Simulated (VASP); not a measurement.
# BiPt2Pb (P-6m2) in VASP: single point with PBEsol

Aim: the single point of BiPt2Pb with PBEsol.

Program: VASP 6.6.1. These are calculated values, not measurements. Logs are shortened: lines on timing, memory, paths and dates and some standing lists are left out, and cuts for length are marked.

### Step 1. The cell of the first run

Symmetry: P-6m2, No. 187, hexagonal system. The conventional cell has a = 4.363 Å, b = 4.363 Å, c = 5.524 Å, α = 90.00°, β = 90.00°, γ = 120.00°. Bi (site symmetry -6m2) has 6 Pt at 2.87 Å and 6 Pb at 3.74 Å within 3.8 Å. Within 3.6 Å of Pt (site symmetry 3m) lie 2 Pt at 2.76 Å and 3 Pb at 2.87 Å and 3 Bi at 2.87 Å. Within 3.8 Å of Pb (site symmetry -6m2) lie 6 Pt at 2.87 Å and 6 Bi at 3.74 Å.

### Step 2. Single point, PBEsol

Contents of INCAR:

```
SYSTEM = BiPt2Pb
PREC     = Accurate       ! precision mode
ENCUT    = 520            ! plane-wave cutoff, eV
EDIFF    = 1E-6           ! SCF threshold, eV
ISMEAR   = -1             ! smearing method
SIGMA    = 0.15           ! smearing width, eV
LREAL    = .False.        ! projectors in reciprocal space
LASPH    = .True.         ! aspherical terms in the spheres
NELM     = 100            ! most SCF steps
ALGO     = Normal         ! electronic algorithm
ISIF     = 2              ! what is computed and relaxed
LWAVE    = .False.        ! write WAVECAR
LCHARG   = .False.        ! write CHGCAR
GGA      = PS             ! functional
NBANDS   = 32             ! bands
```

Contents of KPOINTS:

```
Automatic mesh
0
Gamma
  6 6 4
  0 0 0
```

Contents of POSCAR:

```
BiPt2Pb
1.0
    4.3626120000      0.0000000000      0.0000000000
   -2.1813060000      3.7781330000      0.0000000000
    0.0000000000      0.0000000000      5.5242240000
Bi Pt Pb
1 2 1
Direct
    0.3333333333      0.6666666667      0.0000000000
    0.0000000000      0.0000000000      0.2501880000
    0.0000000000      0.0000000000      0.7498120000
    0.6666666667      0.3333333333      0.5000000000
```

Potentials or basis: VASP PAW PBE potentials, release 64 (Bi_d, Pt, Pb_d).

Launch:

```
$ cat potpaw_PBE.64/Bi_d/POTCAR potpaw_PBE.64/Pt/POTCAR potpaw_PBE.64/Pb_d/POTCAR > POTCAR
$ mpirun -np 1 vasp_std > vasp.out
```

OUTCAR:

```text
SYSTEM = BiPt2Pb
   PREC = Accurate
   ENCUT = 520
   EDIFF = 1E-6
   ISMEAR = -1
   LREAL = .False.
   LASPH = .True.
   NELM = 100
   ISIF = 2
   GGA = PS

 ion  position               nearest neighbor table
   1  0.333  0.667  0.000-   2 2.87   3 2.87   2 2.87   3 2.87   2 2.87   3 2.87   4 3.74   4 3.74
                             4 3.74   4 3.74   4 3.74   4 3.74
   2  0.000  0.000  0.250-   3 2.76   3 2.76   4 2.87   4 2.87   4 2.87   1 2.87   1 2.87   1 2.87

   3  0.000  0.000  0.750-   2 2.76   2 2.76   4 2.87   4 2.87   4 2.87   1 2.87   1 2.87   1 2.87

   4  0.667  0.333  0.500-   2 2.87   3 2.87   2 2.87   3 2.87   2 2.87   3 2.87   1 3.74   1 3.74
                             1 3.74   1 3.74   1 3.74   1 3.74

  LATTYP: Found a hexagonal cell.
 ALAT       =     4.3626120000
 C/A-ratio  =     1.2662652558

  Lattice vectors:

 A1 = (   4.3626120000,   0.0000000000,   0.0000000000)
 A2 = (  -2.1813060000,   3.7781330000,   0.0000000000)
 A3 = (   0.0000000000,   0.0000000000,   5.5242240000)

Analysis of symmetry for initial positions (statically):
=====================================================================
 Subroutine PRICEL returns:
 Original cell was already a primitive cell.

 Routine SETGRP: Setting up the symmetry group for a
 hexagonal supercell.

 Subroutine GETGRP returns: Found 12 space group operations
 (whereof 12 operations were pure point group operations)
 out of a pool of 24 trial point group operations.

The static configuration has the point symmetry D_3h.

Analysis of symmetry for dynamics (positions and initial velocities):
=====================================================================
 Subroutine PRICEL returns:
 Original cell was already a primitive cell.

 Routine SETGRP: Setting up the symmetry group for a
 hexagonal supercell.

 Subroutine GETGRP returns: Found 12 space group operations
 (whereof 12 operations were pure point group operations)
 out of a pool of 24 trial point group operations.

The dynamic configuration has the point symmetry D_3h.

 Subroutine INISYM returns: Found 12 space group operations
 (whereof 12 operations are pure point group operations),
 and found     1 'primitive' translations

----------------------------------------------------------------------------------------

                                     Primitive cell

  volume of cell :      91.0532

  direct lattice vectors                    reciprocal lattice vectors
     4.362612000  0.000000000  0.000000000     0.229220476  0.132340497  0.000000000
    -2.181306000  3.778133000  0.000000000     0.000000000  0.264680995  0.000000000
     0.000000000  0.000000000  5.524224000     0.000000000  0.000000000  0.181020900

  length of vectors
     4.362612000  4.362612157  5.524224000     0.264681004  0.264680995  0.181020900

  position of ions in fractional coordinates (direct lattice)
     0.333333333  0.666666667  0.000000000
     0.000000000  0.000000000  0.250188000
     0.000000000  0.000000000  0.749812000
     0.666666667  0.333333333  0.500000000

  ion indices of the primitive-cell ions
   primitive index   ion index
                 1           1
                 2           2
                 3           3
                 4           4

----------------------------------------------------------------------------------------

 KPOINTS: Automatic mesh

Automatic generation of k-mesh.
 Grid dimensions read from file:
 generate k-points for:    6    6    4

 Generating k-lattice:

  Cartesian coordinates                     Fractional coordinates (reciprocal lattice)
     0.038203413  0.022056750  0.000000000     0.166666667 -0.000000000  0.000000000
     0.000000000  0.044113499  0.000000000     0.000000000  0.166666667  0.000000000
     0.000000000  0.000000000  0.045255225     0.000000000  0.000000000  0.250000000

  Length of vectors
     0.044113501  0.044113499  0.045255225

  Shift w.r.t. Gamma in fractional coordinates (k-lattice)
     0.000000000  0.000000000  0.000000000

 Subroutine IBZKPT returns following result:
 ===========================================

 Found     21 irreducible k-points:

 Following reciprocal coordinates:
            Coordinates               Weight
  0.000000  0.000000  0.000000      1.000000
  0.166667 -0.000000  0.000000      6.000000
  0.333333  0.000000  0.000000      6.000000
  0.500000 -0.000000  0.000000      3.000000
  0.166667  0.166667  0.000000      6.000000
  0.333333  0.166667  0.000000     12.000000
[... 13 lines left out ...]
  0.333333  0.166667  0.500000     12.000000
  0.333333  0.333333  0.500000      2.000000
   k-points           NKPTS =     21   k-points in BZ     NKDIM =     21   number of bands    NBANDS=     32
   number of dos      NEDOS =    301   number of ions     NIONS =      4
   total plane-waves  NPLWV =  43008
   dimension x,y,z NGX =    32 NGY =   32 NGZ =   42
   dimension x,y,z NGXF=    64 NGYF=   64 NGZF=   84
   ions per type =               1   2   1
   NGX,Y,Z   is equivalent  to a cutoff of  12.19, 12.19, 12.64 a.u.
   NGXF,Y,Z  is equivalent  to a cutoff of  24.39, 24.39, 25.28 a.u.
 SYSTEM =  BiPt2Pb
   PREC   = accura    normal or accurate (medium, high low for compatibility)
   ISTART =      0    job   : 0-new  1-cont  2-samecut
   ICHARG =      2    charge: 1-file 2-atom 10-const
   ISPIN  =      1    spin polarized calculation?
   LNONCOLLINEAR =      F non collinear calculations
   LSORBIT =      F    spin-orbit coupling
   LASPH  =      T    aspherical Exc in radial PAW
   ENCUT  =  520.0 eV  38.22 Ry    6.18 a.u.   8.11  8.11 10.27*2*pi/ulx,y,z
   NELM   =    100;   NELMIN=  2; NELMDL= -5     # of ELM steps
   EDIFF  = 0.1E-05   stopping-criterion for ELM
   LREAL  =      F    real-space projection
   EDIFFG = 0.1E-04   stopping-criterion for IOM
   NSW    =      0    number of steps for IOM
   IBRION =     -1    ionic relax: 0-MD 1-quasi-New 2-CG
   NFREE  =      0    steps in history (QN), initial steepest desc. (CG)
   ISIF   =      2    stress and relaxation
   ISYM   =      2    0-nonsym 1-usesym 2-fastsym
   POTIM  = 0.5000    time-step for ionic-motion
   TEBEG  =    0.0;   TEEND  =   0.0 temperature during run
   PSTRESS=    0.0 pullay stress
   NELECT =      49.0000    total number of electrons
   NUPDOWN=      -1.0000    fix difference up-down
   EMIN   =  10.00;   EMAX   =-10.00  energy-range for DOS
   EFERMI =   0.00;   METHOD = LEGACY
   ISMEAR =    -1;   SIGMA  =   0.15  broadening in eV -4-tet -1-fermi 0-gaus
   EFERMI_NEDOS =   21; number of points for ismear=-14 and -15
   IALGO  =     38    algorithm
   IMIX   =      4    mixing-type and parameters
     AMIX     =   0.40;   BMIX     =  1.00
     AMIX_MAG =   1.60;   BMIX_MAG =  1.00
  volume/ion in A,a.u.               =      22.76       153.61
  Fermi-wavevector in a.u.,A,eV,Ry     =   1.331604  2.516367 24.125439  1.773170
  Thomas-Fermi vector in A             =   2.460603
   LORBIT       =      0    0 simple, 1 ext, 2 COOP (PROOUT), +10 PAW based schemes
   GGA     = PS    functional components
   LHFCALC =     F    Hartree Fock is set to
   AEXX    =    0.0000 exact exchange contribution
   IVDW    =     0    specifies the selected vdW correction
   LEPSILON=     F    determine dielectric tensor
   LRPA    =     F    only Hartree local field effects (RPA)
 non-spin polarized calculation
  energy-cutoff  :      520.00
  volume of cell :       91.05
 maximum number of plane-waves:      2484
   NGX = 17   NGY = 17   NGZ = 21

 number of electron      49.0000002 magnetization

 Free energy of the ion-electron system (eV)
  ---------------------------------------------------
  ext. energy  EPLUGINS =         0.00000000
  ---------------------------------------------------
  free energy    TOTEN  =       -23.24048146 eV

  energy without entropy =      -23.11335485  energy(sigma->0) =      -23.17691815

 E-fermi :   8.4155     XC(G=0): -11.4230

 val. band max:        8.3793789917   @ k =   0.3333   0.0000   0.0000
 cond. band min:       8.4952114177   @ k =   0.1667  -0.0000   0.2500
 fundamental gap:      0.1158324261
 Fermi energy:         8.4154571560

 k-point     1 :       0.0000    0.0000    0.0000
  band No.  band energies     occupation
      1     -14.3920      2.00000
      2     -14.3920      2.00000
      3     -14.3850      2.00000
      4     -14.3850      2.00000
      5     -14.3837      2.00000
      6      -8.2394      2.00000
[... 24 lines left out ...]
     31      14.8680      0.00000
     32      14.8680      0.00000

 k-point     2 :       0.1667   -0.0000    0.0000
  band No.  band energies     occupation
      1     -14.3933      2.00000
      2     -14.3918      2.00000
      3     -14.3858      2.00000
      4     -14.3810      2.00000
      5     -14.3809      2.00000
      6      -8.2443      2.00000
[... 24 lines left out ...]
     31      14.5597      0.00000
     32      15.3669      0.00000

 k-point     3 :       0.3333    0.0000    0.0000
  band No.  band energies     occupation
      1     -14.3960      2.00000
      2     -14.3912      2.00000
      3     -14.3881      2.00000
      4     -14.3749      2.00000
      5     -14.3730      2.00000
      6      -8.2527      2.00000
[... 24 lines left out ...]
     31      14.1140      0.00000
     32      14.9868      0.00000

 k-point     4 :       0.5000   -0.0000    0.0000
  band No.  band energies     occupation
      1     -14.3974      2.00000
      2     -14.3909      2.00000
      3     -14.3892      2.00000
      4     -14.3719      2.00000
      5     -14.3690      2.00000
      6      -8.2562      2.00000
[... 549 lines left out ...]
     31      15.3491      0.00000
     32      15.5768      0.00000

 k-point    20 :       0.3333    0.1667    0.5000
  band No.  band energies     occupation
      1     -14.3971      2.00000
      2     -14.3919      2.00000
      3     -14.3843      2.00000
      4     -14.3745      2.00000
      5     -14.3702      2.00000
      6      -8.2597      2.00000
[... 24 lines left out ...]
     31      16.3604      0.00000
     32      16.7827      0.00000

 k-point    21 :       0.3333    0.3333    0.5000
  band No.  band energies     occupation
      1     -14.3963      2.00000
      2     -14.3931      2.00000
      3     -14.3765      2.00000
      4     -14.3756      2.00000
      5     -14.3737      2.00000
      6      -8.2546      2.00000
[... 24 lines left out ...]
     31      15.3846      0.00000
     32      15.4524      0.00000

------------------------ aborting loop because EDIFF is reached ----------------------------------------

  FORCE on cell =-STRESS in cart. coord.  units (eV):
  Direction    XX          YY          ZZ          XY          YZ          ZX
  --------------------------------------------------------------------------------------
  -------------------------------------------------------------------------------------
  Total       -1.3045539     -1.3045540     -1.3325825      0.0000000      0.0000000      0.0000000
  in kB      -22.9550100    -22.9550122    -23.4482039      0.0000000      0.0000000      0.0000000
  external PRESSURE =     -23.1194087 kB  Pullay stress =       0.0000000 kB

 VOLUME and BASIS-vectors are now :
 -----------------------------------------------------------------------------
  energy-cutoff  :      520.00
  volume of cell :       91.05
      direct lattice vectors                 reciprocal lattice vectors
     4.362612000  0.000000000  0.000000000     0.229220476  0.132340497  0.000000000
    -2.181306000  3.778133000  0.000000000     0.000000000  0.264680995  0.000000000
     0.000000000  0.000000000  5.524224000     0.000000000  0.000000000  0.181020900

 POSITION                                       TOTAL-FORCE (eV/Angst)
 -----------------------------------------------------------------------------------
     -0.00000      2.51876      0.00000        -0.000000     -0.000000     -0.000000
      0.00000      0.00000      1.38209         0.000000     -0.000000      0.035167
      0.00000      0.00000      4.14213         0.000000     -0.000000     -0.035167
      2.18131      1.25938      2.76211         0.000000      0.000000     -0.000000
 -----------------------------------------------------------------------------------
    total drift:                                0.000000      0.000000     -0.000000

  FREE ENERGIE OF THE ION-ELECTRON SYSTEM (eV)
  ---------------------------------------------------
  free  energy   TOTEN  =       -23.2404814587 eV

  energy  without entropy=      -23.1133548476  energy(sigma->0) =      -23.17691815
```

Wall time 48 s (1 thread of AMD EPYC 7R43 (Zen 3), shared host); peak memory 0.2 GiB.

What came out:

* Free energy: -23.2405 eV
* Pressure: -2.3 GPa
* Largest force: 0.035 eV/Å
* Band gap on the k mesh: zero (an odd number of electrons rules out a gap without spin polarisation)

Forces in eV/Å, atoms in the order of the input:
```
Bi   0.000  0.000  0.000
Pt   0.000  0.000  0.035
Pt   0.000  0.000 -0.035
Pb   0.000  0.000  0.000
```

Levels at points of the mesh, in eV from the Fermi level:
```
           k point  band 22  band 23  band 24  band 25  band 26  band 27
(0.00, 0.00, 0.00)    -1.45     1.05     1.05     1.27     2.26     3.22
(0.50, 0.00, 0.00)    -1.85    -1.83    -1.52    -1.42    -0.81     2.59
(0.00, 0.00, 0.50)    -2.77    -1.04    -0.57     2.58     2.58     3.73
(0.50, 0.00, 0.50)    -2.57    -2.37    -2.34     0.96     1.60     1.82
```

Caveat: the PAW data sets were made with another functional, which shifts forces and pressure a little; spin-orbit coupling is left out, which moves the levels of the heavy elements.
